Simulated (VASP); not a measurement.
# ZrPbO3 (Pm-3m) in VASP: further runs

The runs below take ZrPbO3 through single point, with r2SCAN.

Program: VASP 6.6.1. These are calculated values, not measurements. Logs are shortened: lines on timing, memory, paths and dates and some standing lists are left out, and cuts for length are marked.

### 1 The cell of the first run

It takes space group Pm-3m (No. 221, cubic). The conventional cell has a = 4.222 Å, b = 4.222 Å, c = 4.222 Å, α = 90.00°, β = 90.00°, γ = 90.00°. Zr (site symmetry m-3m) has 6 O at 2.11 Å within 2.8 Å. Within 3.9 Å of Pb (site symmetry m-3m) lie 12 O at 2.99 Å and 8 Zr at 3.66 Å. O (site symmetry 4/mmm) has 2 Zr at 2.11 Å within 2.8 Å.

### 2 Single point, r2SCAN (strain +0.015 along x and y, +0.015 along z)

Input file POSCAR:

```
ZrPbO3
1.0
    4.2219435337      0.0000000000      0.0000000000
    0.0000000000      4.2219435337      0.0000000000
    0.0000000000      0.0000000000      4.2219435337
Zr Pb O
1 1 3
Direct
    0.0000000000      0.0000000000      0.0000000000
    0.5000000000      0.5000000000      0.5000000000
    0.5000000000      0.0000000000      0.0000000000
    0.0000000000      0.0000000000      0.5000000000
    0.0000000000      0.5000000000      0.0000000000
```

Input file INCAR.step1:

```
SYSTEM = ZrPbO3
PREC = Accurate
ENCUT = 520
ISMEAR = 0
SIGMA = 0.05
LREAL = .FALSE.
LASPH = .TRUE.
NELM = 80
NBANDS = 30
GGA = PE
ALGO = Normal
EDIFF = 1E-4
LWAVE = .TRUE.
LCHARG = .FALSE.
```

Input file INCAR.step2:

```
SYSTEM = ZrPbO3
PREC = Accurate
ENCUT = 520
EDIFF = 1E-6
ISMEAR = 0
SIGMA = 0.05
LREAL = .FALSE.
LASPH = .TRUE.
NELM = 80
ALGO = Normal
ISIF = 2
LWAVE = .FALSE.
LCHARG = .FALSE.
METAGGA = R2SCAN
LMIXTAU = .TRUE.
NBANDS = 30
ISTART = 1
```

Input file KPOINTS:

```
Automatic mesh
0
G
  6 6 6
  0 0 0
```

Potentials or basis: VASP PAW PBE potentials, release 64 (Zr_sv, Pb_d, O).

Run with:

```
$ cat potpaw_PBE.64/Zr_sv/POTCAR potpaw_PBE.64/Pb_d/POTCAR potpaw_PBE.64/O/POTCAR > POTCAR
$ cp INCAR.step1 INCAR
$ mpirun -np 1 vasp_std > vasp.out
$ cp INCAR.step2 INCAR
$ mpirun -np 1 vasp_std > vasp.out
```

OUTCAR:

```text
SYSTEM = ZrPbO3
   PREC = Accurate
   ENCUT = 520
   EDIFF = 1E-6
   ISMEAR = 0
   LREAL = .FALSE.
   LASPH = .TRUE.
   NELM = 80
   ISIF = 2
   METAGGA = R2SCAN
   ISTART = 1

 ion  position               nearest neighbor table
   1  0.000  0.000  0.000-   3 2.11   4 2.11   5 2.11   4 2.11   5 2.11   3 2.11   2 3.66   2 3.66
                             2 3.66   2 3.66   2 3.66   2 3.66   2 3.66   2 3.66
   2  0.500  0.500  0.500-   3 2.99   4 2.99   5 2.99   3 2.99   5 2.99   3 2.99   4 2.99   3 2.99
                             4 2.99   5 2.99   5 2.99   4 2.99   1 3.66   1 3.66   1 3.66   1 3.66
   3  0.500  0.000  0.000-   1 2.11   1 2.11   2 2.99   2 2.99   2 2.99   2 2.99
   4  0.000  0.000  0.500-   1 2.11   1 2.11   2 2.99   2 2.99   2 2.99   2 2.99
   5  0.000  0.500  0.000-   1 2.11   1 2.11   2 2.99   2 2.99   2 2.99   2 2.99

  LATTYP: Found a simple cubic cell.
 ALAT       =     4.2219435337

  Lattice vectors:

 A1 = (   4.2219435337,   0.0000000000,   0.0000000000)
 A2 = (   0.0000000000,   4.2219435337,   0.0000000000)
 A3 = (   0.0000000000,   0.0000000000,   4.2219435337)

Analysis of symmetry for initial positions (statically):
=====================================================================
 Subroutine PRICEL returns:
 Original cell was already a primitive cell.

 Routine SETGRP: Setting up the symmetry group for a
 simple cubic supercell.

 Subroutine GETGRP returns: Found 48 space group operations
 (whereof 48 operations were pure point group operations)
 out of a pool of 48 trial point group operations.

The static configuration has the point symmetry O_h .

Analysis of symmetry for dynamics (positions and initial velocities):
=====================================================================
 Subroutine PRICEL returns:
 Original cell was already a primitive cell.

 Routine SETGRP: Setting up the symmetry group for a
 simple cubic supercell.

 Subroutine GETGRP returns: Found 48 space group operations
 (whereof 48 operations were pure point group operations)
 out of a pool of 48 trial point group operations.

The dynamic configuration has the point symmetry O_h .

 Subroutine INISYM returns: Found 48 space group operations
 (whereof 48 operations are pure point group operations),
 and found     1 'primitive' translations

----------------------------------------------------------------------------------------

                                     Primitive cell

  volume of cell :      75.2553

  direct lattice vectors                    reciprocal lattice vectors
     4.221943534  0.000000000  0.000000000     0.236857739  0.000000000  0.000000000
     0.000000000  4.221943534  0.000000000     0.000000000  0.236857739  0.000000000
     0.000000000  0.000000000  4.221943534     0.000000000  0.000000000  0.236857739

  length of vectors
     4.221943534  4.221943534  4.221943534     0.236857739  0.236857739  0.236857739

  position of ions in fractional coordinates (direct lattice)
     0.000000000  0.000000000  0.000000000
     0.500000000  0.500000000  0.500000000
     0.500000000  0.000000000  0.000000000
     0.000000000  0.000000000  0.500000000
     0.000000000  0.500000000  0.000000000

  ion indices of the primitive-cell ions
   primitive index   ion index
                 1           1
                 2           2
                 3           3
                 4           4
                 5           5

----------------------------------------------------------------------------------------

 KPOINTS: Automatic mesh

Automatic generation of k-mesh.
 Grid dimensions read from file:
 generate k-points for:    6    6    6

 Generating k-lattice:

  Cartesian coordinates                     Fractional coordinates (reciprocal lattice)
     0.039476290  0.000000000  0.000000000     0.166666667  0.000000000  0.000000000
     0.000000000  0.039476290  0.000000000     0.000000000  0.166666667  0.000000000
     0.000000000  0.000000000  0.039476290     0.000000000  0.000000000  0.166666667

  Length of vectors
     0.039476290  0.039476290  0.039476290

  Shift w.r.t. Gamma in fractional coordinates (k-lattice)
     0.000000000  0.000000000  0.000000000

 Subroutine IBZKPT returns following result:
 ===========================================

 Found     20 irreducible k-points:

 Following reciprocal coordinates:
            Coordinates               Weight
  0.000000  0.000000  0.000000      1.000000
  0.166667  0.000000  0.000000      6.000000
  0.333333  0.000000  0.000000      6.000000
  0.500000  0.000000  0.000000      3.000000
  0.166667  0.166667  0.000000     12.000000
  0.333333  0.166667  0.000000     24.000000
[... 12 lines left out ...]
  0.500000  0.500000  0.333333      6.000000
  0.500000  0.500000  0.500000      1.000000
   k-points           NKPTS =     20   k-points in BZ     NKDIM =     20   number of bands    NBANDS=     30
   number of dos      NEDOS =    301   number of ions     NIONS =      5
   total plane-waves  NPLWV =  32768
   dimension x,y,z NGX =    32 NGY =   32 NGZ =   32
   dimension x,y,z NGXF=    64 NGYF=   64 NGZF=   64
   ions per type =               1   1   3
   NGX,Y,Z   is equivalent  to a cutoff of  12.60, 12.60, 12.60 a.u.
   NGXF,Y,Z  is equivalent  to a cutoff of  25.20, 25.20, 25.20 a.u.
 SYSTEM =  ZrPbO3
   PREC   = accura    normal or accurate (medium, high low for compatibility)
   ISTART =      1    job   : 0-new  1-cont  2-samecut
   ICHARG =      0    charge: 1-file 2-atom 10-const
   ISPIN  =      1    spin polarized calculation?
   LNONCOLLINEAR =      F non collinear calculations
   LSORBIT =      F    spin-orbit coupling
   LASPH  =      T    aspherical Exc in radial PAW
   ENCUT  =  520.0 eV  38.22 Ry    6.18 a.u.   7.85  7.85  7.85*2*pi/ulx,y,z
   NELM   =     80;   NELMIN=  2; NELMDL=  0     # of ELM steps
   EDIFF  = 0.1E-05   stopping-criterion for ELM
   LREAL  =      F    real-space projection
   EDIFFG = 0.1E-04   stopping-criterion for IOM
   NSW    =      0    number of steps for IOM
   IBRION =     -1    ionic relax: 0-MD 1-quasi-New 2-CG
   NFREE  =      0    steps in history (QN), initial steepest desc. (CG)
   ISIF   =      2    stress and relaxation
   ISYM   =      2    0-nonsym 1-usesym 2-fastsym
   POTIM  = 0.5000    time-step for ionic-motion
   TEBEG  =    0.0;   TEEND  =   0.0 temperature during run
   PSTRESS=    0.0 pullay stress
   NELECT =      44.0000    total number of electrons
   NUPDOWN=      -1.0000    fix difference up-down
   EMIN   =  10.00;   EMAX   =-10.00  energy-range for DOS
   EFERMI =   0.00;   METHOD = LEGACY
   ISMEAR =     0;   SIGMA  =   0.05  broadening in eV -4-tet -1-fermi 0-gaus
   EFERMI_NEDOS =   21; number of points for ismear=-14 and -15
   IALGO  =     38    algorithm
   IMIX   =      4    mixing-type and parameters
     AMIX     =   0.40;   BMIX     =  1.00
     AMIX_MAG =   1.60;   BMIX_MAG =  1.00
  volume/ion in A,a.u.               =      15.05       101.57
  Fermi-wavevector in a.u.,A,eV,Ry     =   1.368926  2.586895 25.496751  1.873958
  Thomas-Fermi vector in A             =   2.494847
   LORBIT       =      0    0 simple, 1 ext, 2 COOP (PROOUT), +10 PAW based schemes
   METAGGA = R2SCAN    functional components
   LHFCALC =     F    Hartree Fock is set to
   AEXX    =    0.0000 exact exchange contribution
   IVDW    =     0    specifies the selected vdW correction
   LEPSILON=     F    determine dielectric tensor
   LRPA    =     F    only Hartree local field effects (RPA)
 non-spin polarized calculation
 Gauss-broadening in eV      SIGMA  =   0.05
  energy-cutoff  :      520.00
  volume of cell :       75.26
 maximum number of plane-waves:      2048
 NGX is ok and might be reduce to    32
   NGX = 15   NGY = 15   NGZ = 15

 number of electron      43.9999988 magnetization

 Free energy of the ion-electron system (eV)
  ---------------------------------------------------
  ext. energy  EPLUGINS =         0.00000000
  ---------------------------------------------------
  free energy    TOTEN  =      -110.29583959 eV

  energy without entropy =     -110.29583959  energy(sigma->0) =     -110.29583959

 E-fermi :   4.9508     XC(G=0): -11.3336

 val. band max:        4.7216940648   @ k =   0.5000   0.5000   0.0000
 cond. band min:       7.4165387218   @ k =   0.5000   0.0000   0.0000
 fundamental gap:      2.6948446570
 Fermi energy:         4.9507738690

 k-point     1 :       0.0000    0.0000    0.0000
  band No.  band energies     occupation
      1     -44.0150      2.00000
      2     -21.4102      2.00000
      3     -21.4102      2.00000
      4     -21.4102      2.00000
      5     -12.8800      2.00000
      6     -12.4904      2.00000
[... 22 lines left out ...]
     29      12.3014      0.00000
     30      12.3014      0.00000

 k-point     2 :       0.1667    0.0000    0.0000
  band No.  band energies     occupation
      1     -44.0142      2.00000
      2     -21.4770      2.00000
      3     -21.4089      2.00000
      4     -21.4089      2.00000
      5     -12.7880      2.00000
      6     -12.4618      2.00000
[... 22 lines left out ...]
     29      12.3299      0.00000
     30      13.1657      0.00000

 k-point     3 :       0.3333    0.0000    0.0000
  band No.  band energies     occupation
      1     -44.0125      2.00000
      2     -21.6048      2.00000
      3     -21.4063      2.00000
      4     -21.4063      2.00000
      5     -12.6838      2.00000
      6     -12.3972      2.00000
[... 22 lines left out ...]
     29      12.3740      0.00000
     30      14.4290      0.00000

 k-point     4 :       0.5000    0.0000    0.0000
  band No.  band energies     occupation
      1     -44.0117      2.00000
      2     -21.6661      2.00000
      3     -21.4050      2.00000
      4     -21.4050      2.00000
      5     -12.6469      2.00000
      6     -12.3596      2.00000
[... 22 lines left out ...]
     29      12.3914      0.00000
     30      14.8933      0.00000

 k-point     5 :       0.1667    0.1667    0.0000
  band No.  band energies     occupation
      1     -44.0134      2.00000
      2     -21.4764      2.00000
      3     -21.4747      2.00000
      4     -21.4076      2.00000
      5     -12.6927      2.00000
      6     -12.3534      2.00000
[... 22 lines left out ...]
     29      12.7499      0.00000
     30      13.6142      0.00000
[... 394 lines left out ...]
     29      15.8242      0.00000
     30      15.8242      0.00000

 k-point    18 :       0.5000    0.3333    0.3333
  band No.  band energies     occupation
      1     -44.0068      2.00000
      2     -21.6553      2.00000
      3     -21.5934      2.00000
      4     -21.5927      2.00000
      5     -12.0984      2.00000
      6     -12.0431      2.00000
[... 22 lines left out ...]
     29      15.6490      0.00000
     30      16.5077      0.00000

 k-point    19 :       0.5000    0.5000    0.3333
  band No.  band energies     occupation
      1     -44.0060      2.00000
      2     -21.6537      2.00000
      3     -21.6537      2.00000
      4     -21.5916      2.00000
      5     -12.1188      2.00000
      6     -11.9503      2.00000
[... 22 lines left out ...]
     29      15.6002      0.00000
     30      16.6422      0.00000

 k-point    20 :       0.5000    0.5000    0.5000
  band No.  band energies     occupation
      1     -44.0052      2.00000
      2     -21.6522      2.00000
      3     -21.6522      2.00000
      4     -21.6522      2.00000
      5     -11.9960      2.00000
      6     -11.9960      2.00000
[... 22 lines left out ...]
     29      15.7327      0.00000
     30      15.7327      0.00000

------------------------ aborting loop because EDIFF is reached ----------------------------------------

  FORCE on cell =-STRESS in cart. coord.  units (eV):
  Direction    XX          YY          ZZ          XY          YZ          ZX
  --------------------------------------------------------------------------------------
  -------------------------------------------------------------------------------------
  Total       -3.1601611     -3.1601611     -3.1601611     -0.0000000     -0.0000000      0.0000000
  in kB      -67.2794681    -67.2794681    -67.2794681     -0.0000000     -0.0000000      0.0000000
  external PRESSURE =     -67.2794681 kB  Pullay stress =       0.0000000 kB

 VOLUME and BASIS-vectors are now :
 -----------------------------------------------------------------------------
  energy-cutoff  :      520.00
  volume of cell :       75.26
      direct lattice vectors                 reciprocal lattice vectors
     4.221943534  0.000000000  0.000000000     0.236857739  0.000000000  0.000000000
     0.000000000  4.221943534  0.000000000     0.000000000  0.236857739  0.000000000
     0.000000000  0.000000000  4.221943534     0.000000000  0.000000000  0.236857739

 POSITION                                       TOTAL-FORCE (eV/Angst)
 -----------------------------------------------------------------------------------
      0.00000      0.00000      0.00000         0.000000      0.000000      0.000000
      2.11097      2.11097      2.11097         0.000000      0.000000      0.000000
      2.11097      0.00000      0.00000         0.000000      0.000000      0.000000
      0.00000      0.00000      2.11097         0.000000      0.000000      0.000000
      0.00000      2.11097      0.00000         0.000000      0.000000      0.000000
 -----------------------------------------------------------------------------------
    total drift:                                0.000000      0.000000     -0.000000

  FREE ENERGIE OF THE ION-ELECTRON SYSTEM (eV)
  ---------------------------------------------------
  free  energy   TOTEN  =      -110.2958395931 eV

  energy  without entropy=     -110.2958395931  energy(sigma->0) =     -110.29583959
```

Wall time 57 s (1 thread of Intel Xeon 6975P-C (Granite Rapids), shared host); peak memory 0.21 GiB.

What came out:

```yaml
Free_energy: -110.2958 eV
Pressure: -6.7 GPa
Band_gap_on_the_k_mesh: 2.69 eV (least direct gap 2.85 eV)
```

Caveat: the cell differs from its parent crystal (strain +0.015 along x and y, +0.015 along z); the cell stands under tension; the PAW data sets were made with another functional, which shifts forces and pressure a little; spin-orbit coupling is left out, which moves the levels of the heavy elements. A k mesh can miss the band edges.

### 3 Single point, r2SCAN (strain +0.030 along x and y, +0.030 along z)

Changes to POSCAR since step 2:

```diff
@@ -2,5 +2,5 @@
 1.0
-    4.2219435337      0.0000000000      0.0000000000
-    0.0000000000      4.2219435337      0.0000000000
-    0.0000000000      0.0000000000      4.2219435337
+    4.2843367879      0.0000000000      0.0000000000
+    0.0000000000      4.2843367879      0.0000000000
+    0.0000000000      0.0000000000      4.2843367879
 Zr Pb O
```

Changes to INCAR.step1 since step 2:

```diff
@@ -7,3 +7,3 @@
 LASPH = .TRUE.
-NELM = 80
+NELM = 60
 NBANDS = 30
```

Input file INCAR.step2:

```
SYSTEM = ZrPbO3
PREC = Accurate
ENCUT = 520
EDIFF = 1E-6
ISMEAR = 0
SIGMA = 0.05
LREAL = .FALSE.
LASPH = .TRUE.
NELM = 60
ALGO = Normal
ISIF = 2
LWAVE = .FALSE.
LCHARG = .TRUE.
METAGGA = R2SCAN
LMIXTAU = .TRUE.
LELF = .TRUE.
LVHAR = .TRUE.
NBANDS = 30
ISTART = 1
```

Input file KPOINTS:

```
regular mesh
0
G
  6 6 6
  0 0 0
```

Potentials or basis: VASP PAW PBE potentials, release 64 (Zr_sv, Pb_d, O).

Run with:

```
$ cat potpaw_PBE.64/Zr_sv/POTCAR potpaw_PBE.64/Pb_d/POTCAR potpaw_PBE.64/O/POTCAR > POTCAR
$ cp INCAR.step1 INCAR
$ mpirun -np 1 vasp_std > vasp.out
$ cp INCAR.step2 INCAR
$ mpirun -np 1 vasp_std > vasp.out
```

Wall time 61 s (1 thread of Intel Xeon 6975P-C (Granite Rapids), shared host); peak memory 0.21 GiB.

Results (log left out):

* Free energy: -110.0958 eV
* Pressure: -12.3 GPa
* Band gap on the k mesh: 2.55 eV (least direct gap 2.80 eV)

Levels at points of the mesh, in eV from the valence-band top:
| k point | band 19 | band 20 | band 21 | band 22 | band 23 | band 24 | band 25 | band 26 |
| --- | --- | --- | --- | --- | --- | --- | --- | --- |
| (0.00, 0.00, 0.00) | -0.90 | -0.56 | -0.56 | -0.56 | 3.92 | 3.92 | 3.92 | 6.25 |
| (0.50, 0.00, 0.00) | -1.12 | -0.56 | -0.56 | -0.25 | 2.55 | 3.97 | 5.07 | 5.07 |
| (0.50, 0.50, 0.00) | -1.83 | -1.72 | -1.03 | 0.00 | 4.43 | 4.43 | 4.44 | 5.79 |
| (0.50, 0.50, 0.50) | -3.49 | -0.02 | -0.02 | -0.02 | 5.56 | 5.56 | 5.56 | 6.95 |

Caveat: the cell differs from its parent crystal (strain +0.030 along x and y, +0.030 along z); the cell stands under tension; the PAW data sets were made with another functional, which shifts forces and pressure a little; spin-orbit coupling is left out, which moves the levels of the heavy elements.
